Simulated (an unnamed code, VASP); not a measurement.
# VPt3 in two plane-wave programs, part 2 of 2

Aim: how closely do two programs agree when they are given the same cell, functional and k mesh?

VASP 6.6.1 and the unnamed code.

So far: The structure; VASP: relaxation of cell and atoms, r2SCAN.

### Step 3. The unnamed code: relaxation of cell and atoms, r2SCAN

Level of this step: the unnamed code beside VASP: Kohn-Sham DFT, plane waves, r2SCAN (unnamed code).

The unnamed code runs on its default PAW (the set named soft_2) files.

The same cell, functional, mesh and smearing now go to the unnamed code, which takes its cutoff from its data sets.

The input, input.yaml:

```yaml
crystal:
  lattice:
    - [3.879, 0.0, 0.0]
    - [0.0, 3.879, 0.0]
    - [0.0, 0.0, 3.879]
  atoms:
    - { symbol: V, position: [0.0, 0.0, 0.0], spin: 2.0 }
    - { symbol: Pt, position: [0.0, 0.5, 0.5] }
    - { symbol: Pt, position: [0.5, 0.0, 0.5] }
    - { symbol: Pt, position: [0.5, 0.5, 0.0] }
hamiltonian:
  xc: r2scan
  pseudopotentials: { kind: paw }
magnetization:
  spin_polarized: true
kpoints:
  mp_grid: { grid: [6, 6, 6] }
scf:
  occupations: { method: fermi_dirac, width: 0.05 }
relax:
  f_tol: 0.01
  max_steps: 60
  cell: { stress_tol: 0.05 }
output:
  forces: true
  stress: true
  write_density: true
  write_potential: true
  elf: true
  volumetric_format: npy
```

Command:

```console
> dft run input.yaml --threads 4 --pin off --max-ram 9216MiB --backend cpu --events-out ev --progress --plain --runs-dir out
```

Numbers of over 12 decimals in the logs are rounded to 6 here.

The program printed:

```text
Engine: dft, aarch64-unknown-linux-gnu
Pseudopotentials: kind: paw
Pseudopotential: V, paw, valence charge 13, recommended cutoff 500 eV (meta_gga), V.paw
Pseudopotential: Pt, paw, valence charge 18, recommended cutoff 500 eV (meta_gga), Pt.paw
Functional definition: r2SCAN
  parameter k0 = 0.174
  parameter k1 = 0.065
  parameter a1 = 4.9479
  exchange = r2scan_x(k0 = k0, k1 = k1, a1 = a1)
  correlation = r2scan_c
Crystal: 4 atoms, lattice volume = 58.366 Å³
Basis set: ecut = 500 eV, 1503 PW (Γ), exchange–correlation on 120×120×120 points (64 copies of the dense FFT grid, shifted against one another)
Bands: 42, of which v1, the nominal top of the filled ones, is band 34 counted from 1 (33 counted from 0)
Symmetry: 48 space group operations
Space group: Pm-3m (ITA 221), of the structure as read, at distance tolerance 3.9e-5 Å
Magnetic group: BNS 221.92 (UNI 1594), of the structure as read, at distance tolerance 3.9e-5 Å
k-points: 20 of 216
Non-local potential: V, projectors of the file, l = 0: 3, l = 1: 2, l = 2: 3, l = 3: 1
Non-local potential: Pt, projectors of the file, l = 0: 3, l = 1: 2, l = 2: 2, l = 3: 1
PAW form: soft (Blöchl's): semilocal exchange-correlation on the pseudo side does not see the compensation charge
PAW frozen core: V, regenerated for the run's functional (the file was generated under x = pbe(κ = 0.804, μ = 0.219515), c = pbe(β = 0.066725))
PAW frozen core: Pt, regenerated for the run's functional (the file was generated under x = pbe(κ = 0.804, μ = 0.219515), c = pbe(β = 0.066725))
PAW one-centre angular grid: V, 590 points (default); XC on 160 Gauss nodes
PAW one-centre angular grid: Pt, 590 points (default); XC on 160 Gauss nodes
Initial density: superposition of atomic densities (chi_scale 0.1, normalization cell, long waves kept (reshape's long-wave potential 0.00 eV rms))
Starting moments: Σ|m| = 2 μB on 1 of 4 sites
Initial wavefunctions: pseudopotential atomic-orbital guess
Functional: x = r2scan, c = r2scan; τ floored in thin density (d = 2e-4 eV/Å³)
SCF iter   1: F=—  HF=-40531.088236 eV  |F-HF|=—  |Δ(HF+E_count)|=         —  Δρ=7.22e-2 (↑7.22e-2 ↓6.31e-2)  dr2=1.59e1  dr2_τ=1.46e-1  dr2_m=5.23e-2  M=1.816 μB ∫|m|=2.286 μB  β_m=1.00  ethr=3.10e-3  ⟨swp⟩=5.7  Hψ=5483  notcnv=0  defer=5
Mixer restart at iter 1: flushing history
preconditioner: auto → Kerker (q_TF=auto, 2.792 Å⁻¹)  [metal: Δε(μ)=0.041 eV  Ē_g=7.610 eV  σ=0.050 eV  W_gap=0.20  n_scr=18 (ndim 8)  ℏωp=28.8 eV  f_vac=0.000  D(μ)=3.49/eV (n_scr^D=32)]
spin=Collinear: Kerker preconditioning applied to the charge; magnetization (m = ρ↑ − ρ↓) channel mixes plain (no charge-response kernel on spin).
SCF iter   2: F=—  HF=-40529.989214 eV  |F-HF|=—  |Δ(HF+E_count)|=    1.10e0  Δρ=4.13e-2 (↑4.13e-2 ↓3.83e-2)  dr2=5.86e0  dr2_τ=3.85e-2  dr2_m=6.78e-3  M=1.672 μB ∫|m|=2.411 μB  β_m=1.00  ethr=3.10e-3  ⟨swp⟩=2.0  Hψ=2888  notcnv=0  defer=45  κ⁻¹=1.0e0(r=1)
SCF iter   3: F=—  HF=-40529.401602 eV  |F-HF|=—  |Δ(HF+E_count)|=   5.88e-1  Δρ=1.30e-2 (↑1.30e-2 ↓1.13e-2)  dr2=3.21e-1  dr2_τ=3.78e-3  dr2_m=3.23e-3  M=1.499 μB ∫|m|=2.520 μB  β_m=1.00  ethr=3.10e-3  ⟨swp⟩=2.7  Hψ=2828  notcnv=0  defer=47  κ⁻¹=3.6e-2(r=2)
SCF iter   4: F=—  HF=-40529.394543 eV  |F-HF|=—  |Δ(HF+E_count)|=   7.06e-3  Δρ=9.50e-3 (↑9.32e-3 ↓9.50e-3)  dr2=1.35e-1  dr2_τ=3.07e-3  dr2_m=1.70e-4  M=1.474 μB ∫|m|=2.522 μB  β_m=1.00  ethr=4.80e-4  ⟨swp⟩=2.0  Hψ=2291  notcnv=0  defer=56  κ⁻¹=2.7e-3(r=3)
SCF iter   5: F=—  HF=-40529.517840 eV  |F-HF|=—  |Δ(HF+E_count)|=         —  Δρ=4.11e-3 (↑4.11e-3 ↓2.37e-3)  dr2=1.62e-2  dr2_τ=2.38e-4  dr2_m=2.33e-3  M=1.408 μB ∫|m|=2.423 μB  β_m=1.00  ethr=2.01e-4  ⟨swp⟩=2.3  Hψ=3034  notcnv=0  defer=56
Mixer restart at iter 5: flushing history
SCF iter   6: F=—  HF=-40529.520419 eV  |F-HF|=—  |Δ(HF+E_count)|=   2.58e-3  Δρ=3.14e-3 (↑3.14e-3 ↓1.98e-3)  dr2=1.35e-2  dr2_τ=1.30e-4  dr2_m=6.38e-4  M=1.396 μB ∫|m|=2.373 μB  β_m=1.00  ethr=2.41e-5  ⟨swp⟩=1.6  Hψ=1905  notcnv=0  defer=56  κ⁻¹=1.0e0(r=1)
SCF iter   7: F=—  HF=-40529.522392 eV  |F-HF|=—  |Δ(HF+E_count)|=   1.97e-3  Δρ=1.69e-3 (↑1.58e-3 ↓1.69e-3)  dr2=5.86e-3  dr2_τ=3.38e-5  dr2_m=5.51e-5  M=1.389 μB ∫|m|=2.299 μB  β_m=1.00  ethr=2.01e-5  ⟨swp⟩=2.0  Hψ=2852  notcnv=0  defer=56  κ⁻¹=1.5e-1(r=2)
SCF iter   8: F=—  HF=-40529.523054 eV  |F-HF|=—  |Δ(HF+E_count)|=   6.62e-4  Δρ=1.38e-3 (↑1.38e-3 ↓7.96e-4)  dr2=9.27e-4  dr2_τ=3.86e-5  dr2_m=2.72e-4  M=1.401 μB ∫|m|=2.273 μB  β_m=1.00  ethr=8.75e-6  ⟨swp⟩=2.0  Hψ=3146  notcnv=0  defer=56  κ⁻¹=1.0e-2(r=3)
SCF iter   9: F=—  HF=-40529.523806 eV  |F-HF|=—  |Δ(HF+E_count)|=   7.52e-4  Δρ=9.31e-4 (↑9.31e-4 ↓6.27e-4)  dr2=7.13e-4  dr2_τ=1.42e-5  dr2_m=6.40e-5  M=1.403 μB ∫|m|=2.292 μB  β_m=1.00  ethr=1.38e-6  ⟨swp⟩=1.8  Hψ=1930  notcnv=0  defer=56  κ⁻¹=5.0e-3(r=4)
SCF iter  10: F=—  HF=-40529.524572 eV  |F-HF|=—  |Δ(HF+E_count)|=   7.66e-4  Δρ=4.47e-4 (↑4.47e-4 ↓3.06e-4)  dr2=2.48e-4  dr2_τ=3.19e-6  dr2_m=1.07e-5  M=1.407 μB ∫|m|=2.301 μB  β_m=1.00  ethr=1.06e-6  ⟨swp⟩=2.0  Hψ=2935  notcnv=0  defer=56  κ⁻¹=6.3e-4(r=5)
[...]
SCF iter  17: F=—  HF=-40529.524668 eV  |F-HF|=—  |Δ(HF+E_count)|=   7.26e-8  Δρ=6.45e-6 (↑6.45e-6 ↓4.24e-6)  dr2=4.60e-8  dr2_τ=9.85e-10  dr2_m=4.27e-9  M=1.407 μB ∫|m|=2.296 μB  β_m=1.00  ethr=2.28e-10  ⟨swp⟩=2.0  Hψ=2888  notcnv=0  defer=56  κ⁻¹=1.7e-5(r=8)
SCF iter  18: F=—  HF=-40529.524668 eV  |F-HF|=—  |Δ(HF+E_count)|=   1.88e-8  Δρ=2.03e-6 (↑1.59e-6 ↓2.03e-6)  dr2=3.85e-9  dr2_τ=1.05e-10  dr2_m=1.59e-10  M=1.407 μB ∫|m|=2.296 μB  β_m=1.00  ethr=6.87e-11  ⟨swp⟩=2.0  Hψ=2844  notcnv=0  defer=56  κ⁻¹=8.7e-6(r=8)
SCF iter  19: F=-40529.524668 eV  HF=-40529.524668 eV  |F-HF|=5.93e-8  |Δ(HF+E_count)|=   1.45e-8  Δρ=5.79e-6 (↑5.79e-6 ↓3.50e-6)  dr2=7.86e-8  dr2_τ=6.96e-10  dr2_m=1.20e-9  M=1.407 μB ∫|m|=2.296 μB  ethr=5.75e-12  ⟨swp⟩=4.3  Hψ=8658  notcnv=0
SCF 1 converged in 19 iterations: F = -40529.524668 eV  dr2 = 7.86e-8
  greatest PAW one-centre occupation: 1.001 electrons in one spin orbital (limit 2), on the V atom at site 0 (counted from 0), in its partial waves of l = 1
relax step   1: F+E_penalty+E_count = -40529.52466807 eV  Δ(F+E_penalty+E_count) = +0.000e0 eV  max|allowed force component| = 2.714e-28 eV/Å  Δτ_max = 0.0000 Å  P = +4.090 GPa  Ω = 58.366 Å³  (19 SCF iters, dr2 threshold 1.00e-7 eV, accepted)
[...]
relax step   2: F+E_penalty+E_count = -40529.51642720 eV  Δ(F+E_penalty+E_count) = +8.241e-3 eV  max|allowed force component| = 2.919e-29 eV/Å  Δτ_max = 0.0000 Å  P = -4.805 GPa  Ω = 60.573 Å³  energy of the carried Pulay correction = -1.108e-3 eV  (14 SCF iters, dr2 threshold 4.00e-7 eV, rejected (line search))
[...]
relax step   3: F+E_penalty+E_count = -40529.53612955 eV  Δ(F+E_penalty+E_count) = -1.146e-2 eV  max|allowed force component| = 1.026e-29 eV/Å  Δτ_max = 0.0000 Å  P = -0.159 GPa  Ω = 59.360 Å³  energy of the carried Pulay correction = -5.046e-4 eV  (19 SCF iters, accepted)
[...]
relax step   4: F+E_penalty+E_count = -40529.53616836 eV  Δ(F+E_penalty+E_count) = -3.882e-5 eV  max|allowed force component| = 8.677e-30 eV/Å  Δτ_max = 0.0000 Å  P = -0.001 GPa  Ω = 59.322 Å³  energy of the carried Pulay correction = -4.851e-4 eV  (11 SCF iters, dr2 threshold 6.30e-8 eV, accepted)
[...]
relax step   5: F+E_penalty+E_count = -40529.53672568 eV  Δ(F+E_penalty+E_count) = -5.573e-4 eV  max|allowed force component| = 2.616e-29 eV/Å  Δτ_max = 0.0000 Å  P = +0.006 GPa  Ω = 59.322 Å³  stress off target by 6.43e-3 GPa  SCF on the basis re-selected at this cell (its energy is not comparable with the rows above)  (14 SCF iters)
basis re-selected at this cell: Δ(F+E_penalty+E_count) = -5.573e-4 eV, ΔP = +0.008 GPa vs the last step (what re-selecting the basis moved, of the pressure what is left beyond the Pulay correction that the steps carried, after the strain that the cell walked since its last selection, with what the two solves' SCF thresholds leave and, on support functions, any second-order correction that the steps lacked; it is no m [...]
SCF converged after 14 iterations
Stability not checked: this state was not tested for a lower state beside it, because the mixer in use, unlike msr1, does not test its closes by its own steps (another_mixer; see scf.mixing.algorithm and scf.lower_state_search)
Magnetization: 1.4337 μB (34.2169 up, 32.7831 down)
Absolute magnetization: 2.3445 μB (∫|ρ↑−ρ↓|, with the PAW one-centre terms)
Spin contamination: 0.2726 ħ² per cell (⟨S²⟩ above its minimum at these occupations)
Per-site moments (μB) at R_I (Å): [(1.725893, 1.137575), (-0.139825, 1.137575), (-0.139825, 1.137575), (-0.139825, 1.137575)]
Free energy (F): -40529.536726 eV
Harris-Foulkes:  -40529.536726 eV  (|F-HF|=2.91e-11)
Internal energy: -40529.502114 eV  (E = F + TS)
E sigma→0 (E₀):  -40529.519420 eV
Entropy (-TS):   -0.034612 eV (-8.653 meV/atom)
Fermi energy:    21.731705 eV
--- Per-component energies (eV) ---
  E_band       = -635.704649
  E_kinetic    = 2249.733202
  E_local      = -5417.064729  (includes V_loc(G=0)·N_el)
  E_nonlocal   = 558.842094
  E_hartree    = 2096.982177
  E_xc         = -879.001919
  E_vxc        = -1200.388048  (∫ρ·V_xc dr)
  E_paw        = -29561.232993  (= ΣΔE_a)
  E_vpaw       = -1098.415297  (= ΣTr[D̂ρ^β])
  E_aug_tail   = 0.000702  (compensation charges beyond the density's cutoff)
  E_vtau       = 77.623058  (kinetic-family band-sum trace: ∫τ·v_τ [+ j·A + Jᵃ·Aᵃ] dr)
  E_ewald      = -9576.800382
  E_core_change = -0.960264  (= ΣΔE_core)
  E_smearing   = -0.034612  (= −TS)
  E_closure    = 0.000000  (closes the sum)
  Σ components = -40529.536726   (vs F -40529.536726, Δ=0.00e0)
--- Forces (eV/Å), atoms counted from 1 ---
  atom   1  V     -0.00000000     0.00000000    -0.00000000
  atom   2  Pt     0.00000000    -0.00000000     0.00000000
  atom   3  Pt    -0.00000000    -0.00000000     0.00000000
  atom   4  Pt    -0.00000000     0.00000000    -0.00000000
  max |Σ_I F_I| component: 4.68e-29 eV/Å
--- Stress (GPa, compression-positive) ---
        0.006426      -0.000000       0.000000
       -0.000000       0.006426       0.000000
        0.000000       0.000000       0.006426
  P = ⅓ Tr σ = 0.0064 GPa (0.064 kbar)
--- Band table (eV; the first three rows and the last of 40) ---
  k-point 0 ↑: bands = [... 30 lower, 22.1315, 22.2159, 22.2159, 22.2159, 23.3698, 23.3698, 23.3698, 23.6142, ... 4 higher]
  k-point 1 ↑: bands = [... 30 lower, 21.2085, 21.7421, 21.9840, 22.1873, 22.2169, 22.6357, 22.6357, 23.3673, ... 4 higher]
  k-point 2 ↑: bands = [... 30 lower, 20.1256, 20.5565, 21.3263, 21.7099, 21.8151, 21.8151, 22.2188, 23.3629, ... 4 higher]
  k-point 19 ↓: bands = [... 30 lower, 21.4806, 21.4806, 21.5808, 21.5808, 21.5808, 23.6551, 23.6551, 23.6551, ... 4 higher]
--- Relaxed structure (4 steps of the walk, 3 accepted, 1 SCFs on fresh bases) ---
  F+E_penalty+E_count = -40529.53672568 eV   max|allowed force component| = 2.616e-29 eV/Å   (the final SCF, on the basis selected at the relaxed cell)
  cell:  # Å, volume = 59.3217 Å³
    - [3.900058, 0, 0]
    - [0, 3.900058, 0]
    - [0, 0, 3.900058]
  atoms:
    - { symbol: V, position: [0, 0, 0] }
    - { symbol: Pt, position: [0, 0.5, 0.5] }
    - { symbol: Pt, position: [0.5, 0, 0.5] }
    - { symbol: Pt, position: [0.5, 0.5, 0] }
```

Wall time 31 s (4 threads of Arm Neoverse V1, shared host); peak memory 0.55 GiB.

### Step 4. Comparison

Known differences besides the PAW data sets themselves: VASP keeps PBE cores, the unnamed code makes them for the functional; both relaxations stop at a tolerance, which leaves soft axes loose, and VASP keeps its plane-wave basis; the data sets hold 67 valence electrons in the unnamed code (default PAW (the set named soft_2) files) and 43 in VASP; the cutoff is 500 eV in the unnamed code and 520 eV in VASP; the unnamed code adds a Pulay correction to the stress that steers its cell, VASP none; site moments are counted in spheres of each program's own size. Total energies have different zeros and are not compared.

Both answers:

```csv
quantity,unnamed code,VASP,difference
volume (Å³),59.32,59.47,-0.25 %
"edge a after relaxation, in the typed setting (Å)",3.900,3.903,-0.08 %
total moment (μB),1.43,1.43,+0.01
moment on V1 (μB),1.73,1.75,-0.03
moment on Pt2 (μB),-0.14,-0.16,+0.02
moment on Pt3 (μB),-0.14,-0.16,+0.02
moment on Pt4 (μB),-0.14,-0.16,+0.02
```

The walks stopped with 0.01 GPa left in the unnamed code and -0.04 GPa in VASP; each walk ends within a tolerance, so the volume difference is uncertain by about these residues over the bulk modulus, most in soft cells.

### Step 5. Summary of results

* difference in volume (relaxation of cell and atoms, r2SCAN): -0.25 %

What this shows: The difference in volume is -0.25 % (relaxation of cell and atoms, r2SCAN), within the 1.2 % picked in this series as the mark of a large difference, as far as the stopping tolerances let one tell. How closely two codes agree says nothing of how well the functional describes the real material.

[Lines on the potential files, build, host, timing and source positions are cut from VASP's logs without a mark.]

[Logs are printed without paths, hosts, clocks, repeated set-up lines and the standing remarks that a program may print on its own settings, such as how far it seeks lower states.]

[Hosts, paths, dates, database ids (printed as entryN), source tags and the programs' standing remarks are cut or masked in the printed files.]
